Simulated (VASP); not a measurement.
# ZrPbO3 (P4/mmm) in VASP: a series of runs, part 2 of 2

VASP 6.6.1. The steps go on from the part before.

### 4 Single point, PBEsol (strain +0.000 along x and y, +0.030 along z, atoms carried along)

The input, INCAR:

```
SYSTEM = ZrPbO3
PREC     = Accurate       ! precision mode
ENCUT    = 520            ! plane-wave cutoff, eV
EDIFF    = 1E-6           ! SCF threshold, eV
ISMEAR   = 0              ! smearing method
SIGMA    = 0.05           ! smearing width, eV
LREAL    = .False.        ! projectors in reciprocal space
LASPH    = .True.         ! aspherical terms in the spheres
NELM     = 100            ! most SCF steps
ALGO     = Normal         ! electronic algorithm
ISIF     = 2              ! what is computed and relaxed
LWAVE    = .False.        ! write WAVECAR
LCHARG   = .False.        ! write CHGCAR
GGA      = PS             ! functional
NBANDS   = 30             ! bands
```

The input, KPOINTS:

```
Automatic mesh
0
Gamma
  6 6 6
  0 0 0
```

The input, POSCAR:

```
ZrPbO3
1.0
    4.2089330000      0.0000000000      0.0000000000
    0.0000000000      4.2089330000      0.0000000000
    0.0000000000      0.0000000000      4.3352009900
Zr Pb O
1 1 3
Direct
    0.0000000000      0.0000000000      0.0000000000
    0.5000000000      0.5000000000      0.5000000000
    0.5000000000      0.0000000000      0.0000000000
    0.0000000000      0.0000000000      0.5000000000
    0.0000000000      0.5000000000      0.0000000000
```

Potentials or basis: VASP PAW PBE potentials, release 64 (Zr_sv, Pb_d, O).

Command:

```bash
$ cat potpaw_PBE.64/Zr_sv/POTCAR potpaw_PBE.64/Pb_d/POTCAR potpaw_PBE.64/O/POTCAR > POTCAR
$ mpirun -np 1 vasp_std > vasp.out
```

OUTCAR:

```text
SYSTEM = ZrPbO3
   PREC = Accurate
   ENCUT = 520
   EDIFF = 1E-6
   ISMEAR = 0
   LREAL = .False.
   LASPH = .True.
   NELM = 100
   ISIF = 2
   GGA = PS

 ion  position               nearest neighbor table
   1  0.000  0.000  0.000-   3 2.10   5 2.10   5 2.10   3 2.10   4 2.17   4 2.17   2 3.68   2 3.68
                             2 3.68   2 3.68   2 3.68   2 3.68   2 3.68   2 3.68
   2  0.500  0.500  0.500-   4 2.98   4 2.98   4 2.98   4 2.98   5 3.02   3 3.02   3 3.02   3 3.02
                             5 3.02   5 3.02   5 3.02   3 3.02   1 3.68   1 3.68   1 3.68   1 3.68
   3  0.500  0.000  0.000-   1 2.10   1 2.10   2 3.02   2 3.02   2 3.02   2 3.02
   4  0.000  0.000  0.500-   1 2.17   1 2.17   2 2.98   2 2.98   2 2.98   2 2.98
   5  0.000  0.500  0.000-   1 2.10   1 2.10   2 3.02   2 3.02   2 3.02   2 3.02

  LATTYP: Found a simple tetragonal cell.
 ALAT       =     4.2089330000
 C/A-ratio  =     1.0300000000

  Lattice vectors:

 A1 = (   4.2089330000,   0.0000000000,   0.0000000000)
 A2 = (   0.0000000000,   4.2089330000,   0.0000000000)
 A3 = (   0.0000000000,   0.0000000000,   4.3352009900)

Analysis of symmetry for initial positions (statically):
=====================================================================
 Subroutine PRICEL returns:
[... 178 lines left out ...]

 E-fermi :   5.0327     XC(G=0): -10.8775

 val. band max:        4.7236781387   @ k =   0.5000   0.5000   0.0000
 cond. band min:       6.7259919124   @ k =   0.5000   0.0000   0.0000
 fundamental gap:      2.0023137737
 Fermi energy:         5.0327040979

 k-point     1 :       0.0000    0.0000    0.0000
  band No.  band energies     occupation
      1     -42.5381      2.00000
      2     -20.6838      2.00000
      3     -20.6838      2.00000
      4     -20.6577      2.00000
      5     -11.8283      2.00000
      6     -11.5404      2.00000
[... 781 lines left out ...]
     29      12.5478      0.00000
     30      15.1330      0.00000

 [... further k-points ...]
[... 5 lines left out ...]
  --------------------------------------------------------------------------------------
  -------------------------------------------------------------------------------------
  Total       -4.4783948     -4.4783948     -6.6440773      0.0000000     -0.0000000      0.0000000
  in kB      -93.4285696    -93.4285696   -138.6091818      0.0000000     -0.0000000      0.0000000
  external PRESSURE =    -108.4887737 kB  Pullay stress =       0.0000000 kB

 VOLUME and BASIS-vectors are now :
 -----------------------------------------------------------------------------
  energy-cutoff  :      520.00
  volume of cell :       76.80
      direct lattice vectors                 reciprocal lattice vectors
     4.208933000  0.000000000  0.000000000     0.237589907  0.000000000  0.000000000
     0.000000000  4.208933000  0.000000000     0.000000000  0.237589907  0.000000000
     0.000000000  0.000000000  4.335200990     0.000000000  0.000000000  0.230669813

 POSITION                                       TOTAL-FORCE (eV/Angst)
 -----------------------------------------------------------------------------------
      0.00000      0.00000      0.00000         0.000000      0.000000      0.000000
      2.10447      2.10447      2.16760         0.000000      0.000000      0.000000
      2.10447      0.00000      0.00000         0.000000      0.000000      0.000000
      0.00000      0.00000      2.16760         0.000000      0.000000      0.000000
      0.00000      2.10447      0.00000         0.000000      0.000000      0.000000
 -----------------------------------------------------------------------------------
    total drift:                                0.000000      0.000000     -0.000000

  FREE ENERGIE OF THE ION-ELECTRON SYSTEM (eV)
  ---------------------------------------------------
  free  energy   TOTEN  =       -40.8710446812 eV

  energy  without entropy=      -40.8710446812  energy(sigma->0) =      -40.87104468
```

It took 27 s on 1 thread of Intel Xeon 6975P-C (Granite Rapids), shared host; peak memory 0.23 GiB.

What came out:

```
Free energy            : -40.8710 eV
Pressure               : -10.8 GPa
Band gap on the k mesh : 2.00 eV, indirect (least direct gap 2.21 eV)
```

Levels at points of the mesh, in eV from the valence-band top:
```tsv
k point	band 20	band 21	band 22	band 23	band 24	band 25
(0.00, 0.00, 0.00)	-0.59	-0.52	-0.52	3.38	3.38	3.45
(0.50, 0.00, 0.00)	-0.60	-0.54	-0.21	2.00	3.44	4.58
(0.50, 0.50, 0.00)	-1.95	-1.07	0.00	3.81	4.11	4.11
(0.00, 0.00, 0.50)	-0.53	-0.53	-0.33	2.17	3.49	4.61
(0.50, 0.00, 0.50)	-1.68	-0.94	-0.07	3.89	4.03	4.04
(0.50, 0.50, 0.50)	-0.10	-0.10	-0.02	5.15	5.15	5.17
```

Caveat: the PAW data sets were made with another functional, which shifts forces and pressure a little; spin-orbit coupling is left out, which as a rule narrows the gap of such compounds by several tenths of an eV. A k mesh can miss the band edges.

### 5 Overview

| cell | gap on the mesh (eV) | pressure (GPa) |
| --- | --- | --- |
| strain -0.030 along x and y, +0.030 along z, atoms carried along | 2.05 | -1.7 |
| strain +0.000 along x and y, -0.030 along z, atoms carried along | 2.12 | -2.5 |
| strain +0.000 along x and y, +0.030 along z, atoms carried along | 2.00 | -10.8 |

Alike in all rows: task single point; level PBEsol; potentials or basis VASP PAW PBE potentials, release 64 (Zr_sv, Pb_d, O); no spin polarisation; k mesh 6 × 6 × 6; cutoff (eV) 520; smearing gaussian 0.05 eV.

Caveats: the PAW data sets were made with another functional, which shifts forces and pressure a little; spin-orbit coupling is left out, which as a rule narrows the gap of such compounds by several tenths of an eV.

Total energies depend on the potentials used, so only differences within one code and one set of settings carry meaning.
